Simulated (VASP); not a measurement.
# MgCu2 (Fd-3m) in VASP: notebook, part 2 of 2

VASP 6.6.1.

## 3. Single point, r2SCAN

This run uses another cell than the first one, of 13.51 Å³/atom.

Input file POSCAR:

```
MgCu2
1.0
    0.0000000000      3.4352129500      3.4352129500
    3.4352129500      0.0000000000      3.4352129500
    3.4352129500      3.4352129500      0.0000000000
Mg Cu
2 4
Direct
    0.0000000000      0.0000000000      0.0000000000
    0.2500000000      0.2500000000      0.2500000000
    0.6250000000      0.6250000000      0.6250000000
    0.1250000000      0.6250000000      0.6250000000
    0.6250000000      0.6250000000      0.1250000000
    0.6250000000      0.1250000000      0.6250000000
```

Input file INCAR.step1:

```
SYSTEM = MgCu2
PREC     = Accurate       ! precision mode
ENCUT    = 520            ! plane-wave cutoff, eV
ISMEAR   = -1             ! smearing method
SIGMA    = 0.1            ! smearing width, eV
LREAL    = .FALSE.        ! projectors in reciprocal space
LASPH    = .TRUE.         ! aspherical terms in the spheres
NELM     = 80             ! most SCF steps
NBANDS   = 33             ! bands
GGA      = PE             ! functional
ALGO     = Normal         ! electronic algorithm
EDIFF    = 1E-4           ! SCF threshold, eV
LWAVE    = .TRUE.         ! write WAVECAR
LCHARG   = .FALSE.        ! write CHGCAR
```

Input file INCAR.step2:

```
SYSTEM = MgCu2
PREC     = Accurate       ! precision mode
ENCUT    = 520            ! plane-wave cutoff, eV
EDIFF    = 1E-7           ! SCF threshold, eV
ISMEAR   = -1             ! smearing method
SIGMA    = 0.1            ! smearing width, eV
LREAL    = .FALSE.        ! projectors in reciprocal space
LASPH    = .TRUE.         ! aspherical terms in the spheres
NELM     = 80             ! most SCF steps
ALGO     = Normal         ! electronic algorithm
ISIF     = 2              ! what is computed and relaxed
LWAVE    = .FALSE.        ! write WAVECAR
LCHARG   = .FALSE.        ! write CHGCAR
METAGGA  = R2SCAN         ! meta-GGA
LMIXTAU  = .TRUE.       
NBANDS   = 33             ! bands
ISTART   = 1
```

Input file KPOINTS:

```
Automatic mesh
0
G
  8 8 8
  0 0 0
```

Potentials or basis: VASP PAW PBE potentials, release 64 (Mg, Cu).

On the command line:

```console
> cat potpaw_PBE.64/Mg/POTCAR potpaw_PBE.64/Cu/POTCAR > POTCAR
> cp INCAR.step1 INCAR
> mpirun -np 1 vasp_std > vasp.out
> cp INCAR.step2 INCAR
> mpirun -np 1 vasp_std > vasp.out
```

OUTCAR:

```text
SYSTEM = MgCu2
   PREC = Accurate
   ENCUT = 520
   EDIFF = 1E-7
   ISMEAR = -1
   LREAL = .FALSE.
   LASPH = .TRUE.
   NELM = 80
   ISIF = 2
   METAGGA = R2SCAN
   ISTART = 1

 ion  position               nearest neighbor table
   1  0.000  0.000  0.000-   3 2.85   5 2.85   6 2.85   3 2.85   4 2.85   5 2.85   3 2.85   4 2.85
                             6 2.85   4 2.85   5 2.85   6 2.85   2 2.97   2 2.97   2 2.97   2 2.97
   2  0.250  0.250  0.250-   4 2.85   5 2.85   6 2.85   3 2.85   4 2.85   6 2.85   3 2.85   4 2.85
                             5 2.85   3 2.85   5 2.85   6 2.85   1 2.97   1 2.97   1 2.97   1 2.97
   3  0.625  0.625  0.625-   4 2.43   5 2.43   6 2.43   5 2.43   6 2.43   4 2.43   1 2.85   2 2.85
                             1 2.85   2 2.85   1 2.85   2 2.85
   4  0.125  0.625  0.625-   3 2.43   5 2.43   6 2.43   3 2.43   5 2.43   6 2.43   2 2.85   1 2.85
                             1 2.85   2 2.85   2 2.85   1 2.85
   5  0.625  0.625  0.125-   3 2.43   3 2.43   4 2.43   6 2.43   6 2.43   4 2.43   1 2.85   2 2.85
                             1 2.85   2 2.85   1 2.85   2 2.85
   6  0.625  0.125  0.625-   3 2.43   5 2.43   3 2.43   4 2.43   5 2.43   4 2.43   2 2.85   1 2.85
                             2 2.85   2 2.85   1 2.85   1 2.85

  LATTYP: Found a face centered cubic cell.
 ALAT       =     6.8704259000

  Lattice vectors:

 A1 = (   0.0000000000,   3.4352129500,   3.4352129500)
 A2 = (   3.4352129500,   0.0000000000,   3.4352129500)
 A3 = (   3.4352129500,   3.4352129500,   0.0000000000)

Analysis of symmetry for initial positions (statically):
=====================================================================
 Subroutine PRICEL returns:
 Original cell was already a primitive cell.

 Routine SETGRP: Setting up the symmetry group for a
 face centered cubic supercell.

 Subroutine GETGRP returns: Found 48 space group operations
 (whereof 24 operations were pure point group operations)
 out of a pool of 48 trial point group operations.

The static configuration has the point symmetry T_d .
 The point group associated with its full space group is O_h .

Analysis of symmetry for dynamics (positions and initial velocities):
=====================================================================
 Subroutine PRICEL returns:
 Original cell was already a primitive cell.

 Routine SETGRP: Setting up the symmetry group for a
 face centered cubic supercell.

 Subroutine GETGRP returns: Found 48 space group operations
 (whereof 24 operations were pure point group operations)
 out of a pool of 48 trial point group operations.

The dynamic configuration has the point symmetry T_d .
 The point group associated with its full space group is O_h .

 Subroutine INISYM returns: Found 48 space group operations
 (whereof 24 operations are pure point group operations),
 and found     1 'primitive' translations

----------------------------------------------------------------------------------------

                                     Primitive cell

  volume of cell :      81.0758

  direct lattice vectors                    reciprocal lattice vectors
     0.000000000  3.435212950  3.435212950    -0.145551384  0.145551384  0.145551384
[... 51 lines left out ...]
  0.000000  0.000000  0.000000      1.000000
  0.125000  0.000000  0.000000      8.000000
  0.250000  0.000000  0.000000      8.000000
  0.375000  0.000000  0.000000      8.000000
  0.500000  0.000000  0.000000      4.000000
  0.125000  0.125000  0.000000      6.000000
[... 16 lines left out ...]
  0.500000  0.250000  0.125000     48.000000
 -0.375000  0.250000  0.125000     24.000000
 [... further k-points ...]
   k-points           NKPTS =     29   k-points in BZ     NKDIM =     29   number of bands    NBANDS=     33
   number of dos      NEDOS =    301   number of ions     NIONS =      6
   total plane-waves  NPLWV =  46656
   dimension x,y,z NGX =    36 NGY =   36 NGZ =   36
   dimension x,y,z NGXF=    72 NGYF=   72 NGZF=   72
   ions per type =               2   4
   NGX,Y,Z   is equivalent  to a cutoff of  12.32, 12.32, 12.32 a.u.
   NGXF,Y,Z  is equivalent  to a cutoff of  24.64, 24.64, 24.64 a.u.
 SYSTEM =  MgCu2
   PREC   = accura    normal or accurate (medium, high low for compatibility)
   ISTART =      1    job   : 0-new  1-cont  2-samecut
   ICHARG =      0    charge: 1-file 2-atom 10-const
   ISPIN  =      1    spin polarized calculation?
   LNONCOLLINEAR =      F non collinear calculations
   LSORBIT =      F    spin-orbit coupling
   LASPH  =      T    aspherical Exc in radial PAW
   ENCUT  =  520.0 eV  38.22 Ry    6.18 a.u.   9.03  9.03  9.03*2*pi/ulx,y,z
   NELM   =     80;   NELMIN=  2; NELMDL=  0     # of ELM steps
   EDIFF  = 0.1E-06   stopping-criterion for ELM
   LREAL  =      F    real-space projection
   EDIFFG = 0.1E-05   stopping-criterion for IOM
   NSW    =      0    number of steps for IOM
   IBRION =     -1    ionic relax: 0-MD 1-quasi-New 2-CG
   NFREE  =      0    steps in history (QN), initial steepest desc. (CG)
   ISIF   =      2    stress and relaxation
   ISYM   =      2    0-nonsym 1-usesym 2-fastsym
   POTIM  = 0.5000    time-step for ionic-motion
   TEBEG  =    0.0;   TEEND  =   0.0 temperature during run
   PSTRESS=    0.0 pullay stress
   NELECT =      48.0000    total number of electrons
   NUPDOWN=      -1.0000    fix difference up-down
   EMIN   =  10.00;   EMAX   =-10.00  energy-range for DOS
   EFERMI =   0.00;   METHOD = LEGACY
   ISMEAR =    -1;   SIGMA  =   0.10  broadening in eV -4-tet -1-fermi 0-gaus
   EFERMI_NEDOS =   21; number of points for ismear=-14 and -15
   IALGO  =     38    algorithm
   IMIX   =      4    mixing-type and parameters
     AMIX     =   0.40;   BMIX     =  1.00
     AMIX_MAG =   1.60;   BMIX_MAG =  1.00
  volume/ion in A,a.u.               =      13.51        91.19
  Fermi-wavevector in a.u.,A,eV,Ry     =   1.374648  2.597709 25.710355  1.889658
  Thomas-Fermi vector in A             =   2.500056
   LORBIT       =      0    0 simple, 1 ext, 2 COOP (PROOUT), +10 PAW based schemes
   METAGGA = R2SCAN    functional components
   LHFCALC =     F    Hartree Fock is set to
   AEXX    =    0.0000 exact exchange contribution
   IVDW    =     0    specifies the selected vdW correction
   LEPSILON=     F    determine dielectric tensor
   LRPA    =     F    only Hartree local field effects (RPA)
 non-spin polarized calculation
  energy-cutoff  :      520.00
  volume of cell :       81.08
 maximum number of plane-waves:      2204
   NGX = 19   NGY = 19   NGZ = 19

 number of electron      48.0000016 magnetization

 Free energy of the ion-electron system (eV)
  ---------------------------------------------------
  ext. energy  EPLUGINS =         0.00000000
  ---------------------------------------------------
  free energy    TOTEN  =       -52.36919965 eV

  energy without entropy =      -52.29407373  energy(sigma->0) =      -52.33163669

 E-fermi :   6.0661     XC(G=0): -12.2529

 val. band max:        6.0594096531   @ k =   0.2500   0.0000   0.0000
 cond. band min:       6.0783515044   @ k =   0.3750   0.0000   0.0000
 fundamental gap:      0.0189418513
 Fermi energy:         6.0661039551

 k-point     1 :       0.0000    0.0000    0.0000
  band No.  band energies     occupation
      1      -3.3098      2.00000
      2       0.6202      2.00000
      3       1.4281      2.00000
      4       1.4281      2.00000
      5       1.4281      2.00000
      6       1.7681      2.00000
[... 853 lines left out ...]
     32      15.0193      0.00000
     33      16.7491      0.00000

 [... further k-points ...]

------------------------ aborting loop because EDIFF is reached ----------------------------------------

  FORCE on cell =-STRESS in cart. coord.  units (eV):
  Direction    XX          YY          ZZ          XY          YZ          ZX
  --------------------------------------------------------------------------------------
  -------------------------------------------------------------------------------------
  Total        2.2921214      2.2921214      2.2921214      0.0000000      0.0000000     -0.0000000
  in kB       45.2957251     45.2957251     45.2957251      0.0000000      0.0000000     -0.0000000
  external PRESSURE =      45.2957251 kB  Pullay stress =       0.0000000 kB

 VOLUME and BASIS-vectors are now :
 -----------------------------------------------------------------------------
  energy-cutoff  :      520.00
  volume of cell :       81.08
      direct lattice vectors                 reciprocal lattice vectors
     0.000000000  3.435212950  3.435212950    -0.145551384  0.145551384  0.145551384
     3.435212950  0.000000000  3.435212950     0.145551384 -0.145551384  0.145551384
     3.435212950  3.435212950  0.000000000     0.145551384  0.145551384 -0.145551384

 POSITION                                       TOTAL-FORCE (eV/Angst)
 -----------------------------------------------------------------------------------
      0.00000      0.00000      0.00000        -0.000000     -0.000000     -0.000000
      1.71761      1.71761      1.71761         0.000000      0.000000      0.000000
      4.29402      4.29402      4.29402        -0.000000      0.000000      0.000000
      4.29402      2.57641      2.57641        -0.000000      0.000000      0.000000
      2.57641      2.57641      4.29402        -0.000000      0.000000      0.000000
      2.57641      4.29402      2.57641        -0.000000      0.000000     -0.000000
 -----------------------------------------------------------------------------------
    total drift:                                0.000000      0.000000      0.000000

  FREE ENERGIE OF THE ION-ELECTRON SYSTEM (eV)
  ---------------------------------------------------
  free  energy   TOTEN  =       -52.3691996518 eV

  energy  without entropy=      -52.2940737272  energy(sigma->0) =      -52.33163669
```

It took 3.9 min on 1 thread of Intel Xeon Platinum 8488C (Sapphire Rapids), shared host; peak memory 0.25 GiB.

What came out:

```yaml
Free_energy: -52.3692 eV
Pressure: 4.5 GPa
Band_gap_on_the_k_mesh: zero (bands 24 and 25 overlap by 0.88 eV)
```

Caveat: the cell stands under pressure; the PAW data sets were made with another functional, which shifts forces and pressure a little.

## 4. Single point, r2SCAN

This run uses another cell than the first one, of 13.79 Å³/atom.

Changes to POSCAR since step 3:

```diff
@@ -2,5 +2,5 @@
 1.0
-    0.0000000000      3.4352129500      3.4352129500
-    3.4352129500      0.0000000000      3.4352129500
-    3.4352129500      3.4352129500      0.0000000000
+    0.0000000000      3.4589048200      3.4589048200
+    3.4589048200      0.0000000000      3.4589048200
+    3.4589048200      3.4589048200      0.0000000000
 Mg Cu
```

Input file INCAR.step1:

```
PREC = Accurate
ENCUT = 520
ISMEAR = -1
SIGMA = 0.1
LREAL = F
LASPH = T
NELM = 80
NBANDS = 33
GGA = PE
ALGO = Normal
EDIFF = 1E-4
LWAVE = T
LCHARG = F
```

Input file INCAR.step2:

```
PREC = Accurate
ENCUT = 520
EDIFF = 1E-6
ISMEAR = -1
SIGMA = 0.1
LREAL = F
LASPH = T
NELM = 80
ALGO = Normal
ISIF = 2
LWAVE = F
LCHARG = F
METAGGA = R2SCAN
LMIXTAU = T
NBANDS = 33
ISTART = 1
```

Input file KPOINTS:

```
regular mesh
0
Gamma
  8 8 8
```

On the command line:

```console
> cat potpaw_PBE.64/Mg/POTCAR potpaw_PBE.64/Cu/POTCAR > POTCAR
> cp INCAR.step1 INCAR
> mpirun -np 1 vasp_std > vasp.out
> cp INCAR.step2 INCAR
> mpirun -np 1 vasp_std > vasp.out
```

It took 3.6 min on 1 thread of Intel Xeon Platinum 8488C (Sapphire Rapids), shared host; peak memory 0.25 GiB.

The run converged. Its results:

- Free energy: -52.4049 eV
- Pressure: 2.1 GPa
- Band gap on the k mesh: zero (bands 24 and 25 overlap by 0.89 eV)

Levels at points of the mesh, in eV from the Fermi level:
```csv
k point,band 21,band 22,band 23,band 24,band 25,band 26,band 27,band 28
"(0.00, 0.00, 0.00)",-1.62,-0.07,0.04,0.04,0.04,3.04,3.04,3.18
"(0.50, 0.00, 0.00)",-2.38,-1.62,0.01,0.39,0.39,1.70,1.70,3.62
"(0.50, 0.50, 0.00)",-2.41,-2.41,-0.65,-0.65,-0.48,-0.48,7.42,7.42
```

Caveat: the PAW data sets were made with another functional, which shifts forces and pressure a little.

## 5. Single point, r2SCAN

This run uses another cell than the first one, of 14.08 Å³/atom.

Changes to POSCAR since step 4:

```diff
@@ -2,5 +2,5 @@
 1.0
-    0.0000000000      3.4589048200      3.4589048200
-    3.4589048200      0.0000000000      3.4589048200
-    3.4589048200      3.4589048200      0.0000000000
+    0.0000000000      3.4822765094      3.4822765094
+    3.4822765094      0.0000000000      3.4822765094
+    3.4822765094      3.4822765094      0.0000000000
 Mg Cu
```

Input file INCAR.step1:

```
  PREC = Accurate
  ENCUT = 520
  ISMEAR = -1
  SIGMA = 0.1
  LREAL = F
  LASPH = T
  NELM = 80
  NBANDS = 33
  GGA = PE
  ALGO = Normal
  EDIFF = 1E-4
  LWAVE = T
  LCHARG = F
```

Input file INCAR.step2:

```
  PREC = Accurate
  ENCUT = 520
  EDIFF = 1E-6
  ISMEAR = -1
  SIGMA = 0.1
  LREAL = F
  LASPH = T
  NELM = 80
  ALGO = Normal
  ISIF = 2
  LWAVE = F
  LCHARG = F
  METAGGA = R2SCAN
  LMIXTAU = T
  NBANDS = 33
  ISTART = 1
```

KPOINTS is that of step 4.

On the command line:

```console
> cat potpaw_PBE.64/Mg/POTCAR potpaw_PBE.64/Cu/POTCAR > POTCAR
> cp INCAR.step1 INCAR
> mpirun -np 1 vasp_std > vasp.out
> cp INCAR.step2 INCAR
> mpirun -np 1 vasp_std > vasp.out
```

Run time: 4.6 min. Hardware: 1 thread of Intel Xeon Platinum 8488C (Sapphire Rapids), shared host; peak memory 0.29 GiB.

It converged, with:

| Quantity | Value |
| --- | --- |
| Free energy | -52.4178 eV |
| Pressure | 0.0 GPa |
| Band gap on the k mesh | zero (bands 24 and 25 overlap by 0.91 eV) |

Levels at points of the mesh, in eV from the Fermi level:
```csv
k point,band 22,band 23,band 24,band 25,band 26,band 27
"(0.00, 0.00, 0.00)",-0.06,0.07,0.07,0.07,3.04,3.04
"(0.50, 0.00, 0.00)",-1.61,0.01,0.39,0.39,1.66,1.66
"(0.50, 0.50, 0.00)",-2.38,-0.65,-0.65,-0.49,-0.49,7.34
```

Caveat: the PAW data sets were made with another functional, which shifts forces and pressure a little.

## 6. Single point, r2SCAN

This run uses another cell than the first one, of 14.08 Å³/atom.

Changes to POSCAR since step 5:

```diff
@@ -2,5 +2,5 @@
 1.0
-    0.0000000000      3.4822765094      3.4822765094
-    3.4822765094      0.0000000000      3.4822765094
-    3.4822765094      3.4822765094      0.0000000000
+    0.0000000000      3.4822765100      3.4822765100
+    3.4822765100      0.0000000000      3.4822765100
+    3.4822765100      3.4822765100      0.0000000000
 Mg Cu
```

Input file INCAR.step1:

```
SYSTEM = MgCu2
PREC = Accurate
ENCUT = 520
ISMEAR = -1
SIGMA = 0.1
LREAL = .False.
LASPH = .True.
NELM = 100
NBANDS = 33
GGA = PE
ALGO = Normal
EDIFF = 1E-4
LWAVE = .True.
LCHARG = .False.
```

Input file INCAR.step2:

```
SYSTEM = MgCu2
PREC = Accurate
ENCUT = 520
EDIFF = 1E-7
ISMEAR = -1
SIGMA = 0.1
LREAL = .False.
LASPH = .True.
NELM = 100
ALGO = Normal
ISIF = 2
LWAVE = .False.
LCHARG = .False.
METAGGA = R2SCAN
LMIXTAU = .True.
NBANDS = 33
ISTART = 1
```

Input file KPOINTS:

```
regular mesh
0
Gamma
  8 8 8
  0 0 0
```

Potentials or basis: VASP PAW PBE potentials, release 64 (Mg, Cu).

On the command line:

```console
> cat potpaw_PBE.64/Mg/POTCAR potpaw_PBE.64/Cu/POTCAR > POTCAR
> cp INCAR.step1 INCAR
> mpirun -np 1 vasp_std > vasp.out
> cp INCAR.step2 INCAR
> mpirun -np 1 vasp_std > vasp.out
```

Wall time 4.6 min (1 thread of Intel Xeon Platinum 8488C (Sapphire Rapids), shared host); peak memory 0.29 GiB.

Results (log left out):

| Item | Value |
| --- | --- |
| Free energy | -52.4178 eV |
| Pressure | 0.0 GPa |
| Band gap on the k mesh | zero (bands 24 and 25 overlap by 0.91 eV) |

Levels at points of the mesh, in eV from the Fermi level:
| k point | band 21 | band 22 | band 23 | band 24 | band 25 | band 26 | band 27 | band 28 |
| --- | --- | --- | --- | --- | --- | --- | --- | --- |
| (0.00, 0.00, 0.00) | -1.61 | -0.06 | 0.07 | 0.07 | 0.07 | 3.04 | 3.04 | 3.12 |
| (0.50, 0.00, 0.00) | -2.35 | -1.61 | 0.01 | 0.39 | 0.39 | 1.66 | 1.66 | 3.53 |
| (0.50, 0.50, 0.00) | -2.38 | -2.38 | -0.65 | -0.65 | -0.49 | -0.49 | 7.34 | 7.34 |

Caveat: the PAW data sets were made with another functional, which shifts forces and pressure a little.

## 7. Overview

```csv
cell,gap on the mesh (eV),pressure (GPa)
"a = 4.824 Å, angles 60.0°, 6 atoms",none,7.3
"a = 4.858 Å, angles 60.0°, 6 atoms",none,4.5
"a = 4.892 Å, angles 60.0°, 6 atoms",none,2.1
"a = 4.925 Å, angles 60.0°, 6 atoms",none,0.0
```

Alike in all rows: task single point; level r2SCAN; potentials or basis VASP PAW PBE potentials, release 64 (Mg, Cu); no spin polarisation; k mesh 8 × 8 × 8; cutoff (eV) 520; smearing fermi-dirac 0.1 eV.

Caveats: the PAW data sets were made with another functional, which shifts forces and pressure a little; the cell stands under pressure (at least some runs).

Total energies depend on the potentials used, so only differences within one code and one set of settings carry meaning.
